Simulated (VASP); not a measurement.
# Adsorption of COS on the (0 0 1) face of PtSe2, part 3 of 6

Aim: how strongly COS binds to the (0 0 1) face of PtSe2, and how it shifts the vacuum level. The molecule starts over a hollow site, flat. The start is a cell from a database of measured crystal structures.

VASP 6.6.1, plane waves and PAW; the level of theory is named at each step.

So far. Step 2 (Surface relaxation): The run ended after 9 ionic steps, 0.145 eV below its first step, once the forces on the free atoms met EDIFFG = -0.03. Step 3 (Vacuum level and density of states): The vacuum level lies 5.69 eV above the highest filled level at the upper face; both faces agree, as the slab has next to no dipole.

The database entry behind the starting cell has ideal inner coordinates that were not refined, so it need not match the best structure at ambient conditions.

## (4) The free molecule

This step: PBE; plane waves and PAW (O, C, S) (VASP 6.6.1).

System of this step: CSO (COS). The cell holds 3 atoms: 1 O, 1 C and 1 S. Cell: a = 12.000 Å, b = 14.500 Å, c = 12.000 Å, α = 90.0°, β = 90.0°, γ = 90.0°. Vacuum lies along a, b and c.

The adsorption energy needs the molecule on its own, relaxed in a large box with the same cutoff and functional.

INCAR

```
SYSTEM = CSO
PREC = Normal
ENCUT = 400
EDIFF = 1E-05
NELM = 120
ISMEAR = 0
SIGMA = 0.01
LREAL = Auto
ALGO = Fast
GGA = PE
NBANDS = 14
LORBIT = 11
LWAVE = .FALSE.
LCHARG = .FALSE.
NCORE = 4
LASPH = .TRUE.
IBRION = 2
NSW = 40
ISIF = 2
EDIFFG = -0.03
POTIM = 0.4
MAXMIX = 40
ISYM = 0
```

POSCAR

```
CSO
1.0
   12.0000000000      0.0000000000      0.0000000000
    0.0000000000     14.5000000000      0.0000000000
    0.0000000000      0.0000000000     12.0000000000
O C S
1 1 1
Direct
    0.5284768700      0.5953677800      0.5000000000
    0.5037340800      0.5125148300      0.5000000000
    0.4715231300      0.4046322200      0.5000000000
```

KPOINTS

```
Automatic mesh
0
Gamma
1 1 1
0 0 0
```

Potentials, in the order of the species: O, C and S (PBE family, release 64).

Command:

```console
mpirun -np 4 vasp_gam
```

Output:

```text
[banner, memory and clock lines left out]
running    4 mpi-ranks, on    1 nodes
 distrk:  each k-point on    4 cores,    1 groups
 distr:  one band on    4 cores,    1 groups

 POSCAR found type information on POSCAR O C S
 POSCAR found :  3 types and       3 ions
|                                                                             |
|               ----> ADVICE to this user running VASP <----                  |
|                                                                             |
|     You have a (more or less) 'small supercell' and for smaller cells       |
|     it is recommended to use the reciprocal-space projection scheme!        |
|     The real-space optimization is not efficient for small cells and it     |
|     is also less accurate ...                                               |
|     Therefore, set LREAL=.FALSE. in the INCAR file.                         |
|                                                                             |

 LDA part: xc-table for (Slater+PW92), standard interpolation
 POSCAR, INCAR and KPOINTS ok, starting setup
 FFT: planning ... GRIDC
 FFT: planning ... GRID_SOFT
 FFT: planning ... GRID
 WAVECAR not read
 entering main loop
       N       E                     dE             d eps       ncg     rms          rms(c)
DAV:   1     0.101094835212E+03    0.10109E+03   -0.36611E+03    44   0.489E+02
DAV:   2    -0.429946770789E+01   -0.10539E+03   -0.10472E+03    50   0.127E+02
DAV:   3    -0.198083152780E+02   -0.15509E+02   -0.15428E+02    40   0.630E+01
DAV:   4    -0.206550597993E+02   -0.84674E+00   -0.82248E+00    48   0.135E+01
DAV:   5    -0.206820330970E+02   -0.26973E-01   -0.26848E-01    28   0.155E+00    0.146E+01
RMM:   6    -0.198272897965E+02    0.85474E+00   -0.25876E+00    28   0.101E+01    0.796E+00
RMM:   7    -0.196851225538E+02    0.14217E+00   -0.53550E-01    28   0.448E+00    0.451E+00
RMM:   8    -0.196304835005E+02    0.54639E-01   -0.26507E-01    28   0.290E+00    0.501E-01
RMM:   9    -0.196292456861E+02    0.12378E-02   -0.33140E-02    28   0.127E+00    0.265E-01
RMM:  10    -0.196305365612E+02   -0.12909E-02   -0.78386E-03    28   0.573E-01    0.990E-02
RMM:  11    -0.196311804616E+02   -0.64390E-03   -0.12357E-03    29   0.214E-01    0.763E-02
RMM:  12    -0.196336090041E+02   -0.24285E-02   -0.84840E-04    28   0.175E-01    0.130E-01
RMM:  13    -0.196337515742E+02   -0.14257E-03   -0.15771E-04    28   0.853E-02    0.322E-02
RMM:  14    -0.196344555154E+02   -0.70394E-03   -0.12795E-04    27   0.602E-02    0.267E-02
RMM:  15    -0.196349226213E+02   -0.46711E-03   -0.14016E-04    26   0.494E-02    0.206E-02
RMM:  16    -0.196352041294E+02   -0.28151E-03   -0.43103E-05    25   0.299E-02    0.871E-03
RMM:  17    -0.196352355221E+02   -0.31393E-04   -0.96552E-06    20   0.142E-02    0.676E-03
RMM:  18    -0.196352764948E+02   -0.40973E-04   -0.33381E-06    19   0.907E-03    0.445E-03
RMM:  19    -0.196353405966E+02   -0.64102E-04   -0.53760E-06    20   0.113E-02    0.196E-03
RMM:  20    -0.196353466826E+02   -0.60861E-05   -0.78359E-07    17   0.514E-03
   1 F= -.19635347E+02 E0= -.19635347E+02  d E =-.196353E+02
 curvature:   0.00 expect dE= 0.000E+00 dE for cont linesearch  0.000E+00
 trial: gam= 0.00000 g(F)=  0.145E+01 g(S)=  0.000E+00 ort = 0.000E+00 (trialstep = 0.100E+01)
 search vector abs. value=  0.145E+01
 bond charge predicted
       N       E                     dE             d eps       ncg     rms          rms(c)
DAV:   1    -0.150287747328E+02    0.46066E+01   -0.28571E+02    28   0.142E+02    0.848E+00
RMM:   2    -0.164014553520E+02   -0.13727E+01   -0.12773E+01    28   0.268E+01    0.154E+01
RMM:   3    -0.151247489828E+02    0.12767E+01   -0.35421E+00    28   0.137E+01    0.423E+00
RMM:   4    -0.151663079799E+02   -0.41559E-01   -0.84040E-01    28   0.599E+00    0.173E+00
RMM:   5    -0.151693819717E+02   -0.30740E-02   -0.10467E-01    28   0.231E+00    0.491E-01
RMM:   6    -0.151786624901E+02   -0.92805E-02   -0.25445E-02    28   0.107E+00    0.165E-01
RMM:   7    -0.151884959353E+02   -0.98334E-02   -0.22620E-02    28   0.741E-01    0.176E-01
RMM:   8    -0.151945796284E+02   -0.60837E-02   -0.53316E-03    28   0.384E-01    0.163E-01
RMM:   9    -0.151950897484E+02   -0.51012E-03   -0.14584E-03    28   0.199E-01    0.834E-02
RMM:  10    -0.151975282291E+02   -0.24385E-02   -0.18440E-03    28   0.195E-01    0.693E-02
RMM:  11    -0.151981586157E+02   -0.63039E-03   -0.66309E-04    29   0.973E-02    0.656E-02
RMM:  12    -0.151984345482E+02   -0.27593E-03   -0.16793E-04    27   0.623E-02    0.308E-02
RMM:  13    -0.151985702759E+02   -0.13573E-03   -0.10409E-04    27   0.444E-02    0.160E-02
RMM:  14    -0.151987019951E+02   -0.13172E-03   -0.29150E-05    22   0.262E-02    0.823E-03
RMM:  15    -0.151988049749E+02   -0.10298E-03   -0.14741E-05    20   0.224E-02    0.506E-03
RMM:  16    -0.151988422686E+02   -0.37294E-04   -0.47544E-06    20   0.121E-02    0.647E-03
RMM:  17    -0.151988571737E+02   -0.14905E-04   -0.21627E-06    19   0.962E-03    0.153E-03
RMM:  18    -0.151988646666E+02   -0.74928E-05   -0.62776E-07    18   0.510E-03
   2 F= -.15198865E+02 E0= -.15198865E+02  d E =0.443648E+01
[... from here on, the cycles between the ionic steps are left out ...]
   3 F= -.19739204E+02 E0= -.19739204E+02  d E =-.103857E+00
   4 F= -.19780697E+02 E0= -.19780697E+02  d E =-.145350E+00
   5 F= -.19804413E+02 E0= -.19804413E+02  d E =-.169067E+00
   6 F= -.19659303E+02 E0= -.19659303E+02  d E =0.145110E+00
   7 F= -.19864830E+02 E0= -.19864830E+02  d E =-.604166E-01
   8 F= -.19864842E+02 E0= -.19864842E+02  d E =-.604286E-01
   9 F= -.19855584E+02 E0= -.19855584E+02  d E =0.925803E-02
 trial-energy change:    0.009258  1 .order    0.008965   -0.005322    0.023252
 step:   0.1311(harm=  0.1377)  dis= 0.00191  next Energy=   -19.865312 (dE=-0.470E-03)
 bond charge predicted
       N       E                     dE             d eps       ncg     rms          rms(c)
DAV:   1    -0.198652288896E+02   -0.96542E-02   -0.63183E-01    28   0.660E+00    0.327E-01
RMM:   2    -0.198650369883E+02    0.19190E-03   -0.14655E-02    28   0.946E-01    0.464E-02
RMM:   3    -0.198652585728E+02   -0.22158E-03   -0.14695E-03    28   0.316E-01    0.769E-03
RMM:   4    -0.198653157401E+02   -0.57167E-04   -0.39240E-04    30   0.137E-01    0.902E-03
RMM:   5    -0.198653237908E+02   -0.80507E-05   -0.39237E-05    23   0.476E-02
  10 F= -.19865324E+02 E0= -.19865324E+02  d E =-.481706E-03
 curvature:  -0.08 expect dE=-0.451E-05 dE for cont linesearch -0.636E-07
 trial: gam=-0.04118 g(F)=  0.531E-04 g(S)=  0.000E+00 ort = 0.815E-04 (trialstep = 0.618E+00)
 search vector abs. value=  0.615E-04
 reached required accuracy - stopping structural energy minimisation
```

The job ended after 32 s (4 MPI ranks of Intel Xeon 6975P-C (Granite Rapids), shared host; peak memory 0.97 GiB; 1.8 min of CPU time).

Parts of OUTCAR (step 4):

```text
 Found      1 irreducible k-points:

   k-points           NKPTS =      1   k-points in BZ     NKDIM =      1   number of bands    NBANDS=     14

   dimension x,y,z NGX =    60 NGY =   72 NGZ =   60
   dimension x,y,z NGXF=   120 NGYF=  144 NGZF=  120

   ENCUT  =  400.0 eV  29.40 Ry    5.42 a.u.  19.57 23.65 19.57*2*pi/ulx,y,z

   NELECT =      16.0000    total number of electrons

 E-fermi :  -7.2833

 k-point     1 :       0.0000    0.0000    0.0000
  band No.  band energies     occupation
    ...
      4     -11.4991      2.00000
      5     -11.4155      2.00000
      6     -11.4150      2.00000
      7      -7.3458      2.00000
      8      -7.3456      2.00000
      9      -1.8716      0.00000
     10      -1.8714      0.00000
     11      -0.6082      0.00000
     12       0.2841      0.00000
     13       0.4030      0.00000
    ...

  Total       -0.8299880     -0.7377063     -0.8268878      0.0301634      0.0000013      0.0000005
  in kB       -0.6368716     -0.5660614     -0.6344928      0.0231452      0.0000010      0.0000004
  external PRESSURE =      -0.6124753 kB  Pullay stress =       0.0000000 kB

  energy-cutoff  :      400.00
  volume of cell :     2088.00
      direct lattice vectors                 reciprocal lattice vectors
    12.000000000  0.000000000  0.000000000     0.083333333  0.000000000  0.000000000
     0.000000000 14.500000000  0.000000000     0.000000000  0.068965517  0.000000000
     0.000000000  0.000000000 12.000000000     0.000000000  0.000000000  0.083333333

 POSITION                                       TOTAL-FORCE (eV/Angst)
 -----------------------------------------------------------------------------------
      6.32774      8.57626      6.00000        -0.000455      0.000475      0.000012
      6.04582      7.43527      6.00000        -0.001962     -0.026379     -0.000006
      5.67125      5.91993      6.00000         0.002417      0.025904     -0.000006
 -----------------------------------------------------------------------------------
    total drift:                                0.003986      0.002465      0.000023

  FREE ENERGIE OF THE ION-ELECTRON SYSTEM (eV)
  ---------------------------------------------------
  free  energy   TOTEN  =       -19.8653237908 eV

  energy  without entropy=      -19.8653237908  energy(sigma->0) =      -19.86532379

 total charge
# of ion       s       p       d       tot
------------------------------------------
    1        1.632   3.532   0.000   5.165
    2        0.925   1.688   0.000   2.613
    3        1.357   2.410   0.000   3.767
--------------------------------------------------
tot          3.914   7.630   0.000  11.545

[... 1 part as in an earlier step ...]

[... 3 further parts left out ...]
```

Step by step:

```
step  energy less that of the first step (eV)  largest force (eV/Å)
   1                                   0.0000                5.0046
   2                                   4.4365               53.2908
   3                                  -0.1039                3.3218
   4                                  -0.1454                2.2072
   5                                  -0.1691                2.2590
   6                                  -0.0240                5.1480
   7                                  -0.2295                0.2890
   8                                  -0.2295                0.3279
   9                                  -0.2202                1.3173
  10                                  -0.2300                0.0265
```

The atoms that moved most (Å):

```csv
atom,dx,dy,dz,length
O1,-0.014,-0.057,0.000,0.058
S3,0.013,0.053,0.000,0.054
```

The relaxed structure:

```xyz
3
Lattice="12.0000 0.0000 0.0000 0.0000 14.5000 0.0000 0.0000 0.0000 12.0000" Properties=species:S:1:pos:R:3
O     6.3277    8.5763    6.0000
C     6.0458    7.4353    6.0000
S     5.6712    5.9199    6.0000
```

Numbers from this step:

| Quantity | Value |
| --- | --- |
| electronic cycles | 103 |
| electrons | 16 |
| free energy (TOTEN) | -19.87 eV |
| gap between the highest filled and lowest empty level | 5.474 eV |

The run ended after 10 ionic steps, 0.230 eV below its first step, once the forces on the free atoms met EDIFFG = -0.03.

Energy at zero smearing: -19.86532 eV.

[end of part 3 of 6]

[Lines on the potential files, build, host, timing and source positions are cut from VASP's logs without a mark.]

[Logs are printed without paths, hosts, clocks, repeated set-up lines and the standing remarks that a program may print on its own settings, such as how far it seeks lower states.]

[Hosts, paths, dates, database ids (printed as entryN), source tags and the programs' standing remarks are cut or masked in the printed files.]

[Runs that stopped without an error message from VASP are left out.]

[In band tables of VASP the shares of atoms and orbitals are scaled to a sum of 1 inside the atoms' spheres.]
